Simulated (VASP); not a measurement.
MgAu, 2 atoms in the cell. Symmetry: Pm-3m, No. 221, cubic system. Conventional cell: a = 3.259 Å, b = 3.259 Å, c = 3.259 Å, α = 90.00°, β = 90.00°, γ = 90.00°. Around Mg (site symmetry m-3m) lie 8 Au at 2.82 Å. Au (site symmetry m-3m) is surrounded by 8 Mg at 2.82 Å. 

| Item | Value |
| --- | --- |
| Program | VASP 6.6.1 |
| Task | single point |
| Functional | PBE |
| Potentials or basis | VASP PAW PBE potentials, release 64 (Mg, Au) |
| Cutoff | 520 eV |
| k mesh | 6 × 6 × 6 |
| Occupations | gaussian, width 0.1 eV |
| Spin | no spin polarisation |
| Dipole correction | no |
| Further INCAR settings | ALGO = Normal; EDIFF = 1e-06; NBANDS = 14 |

Potentials or basis: VASP PAW PBE potentials, release 64 (Mg, Au).

Command:

```sh
$ cat potpaw_PBE.64/Mg/POTCAR potpaw_PBE.64/Au/POTCAR > POTCAR
$ mpirun -np 1 vasp_std > vasp.out
```

Hardware: 1 thread of Intel(R) Xeon(R) Platinum 8488C (Sapphire Rapids), on a shared host.

Task: How long does it take, and how much memory?

Result: Wall time 8.1 s on 1 thread of Intel(R) Xeon(R) Platinum 8488C (Sapphire Rapids) (shared host), peak memory 0.14 GiB. Counts: scf iterations 11, k points 20.
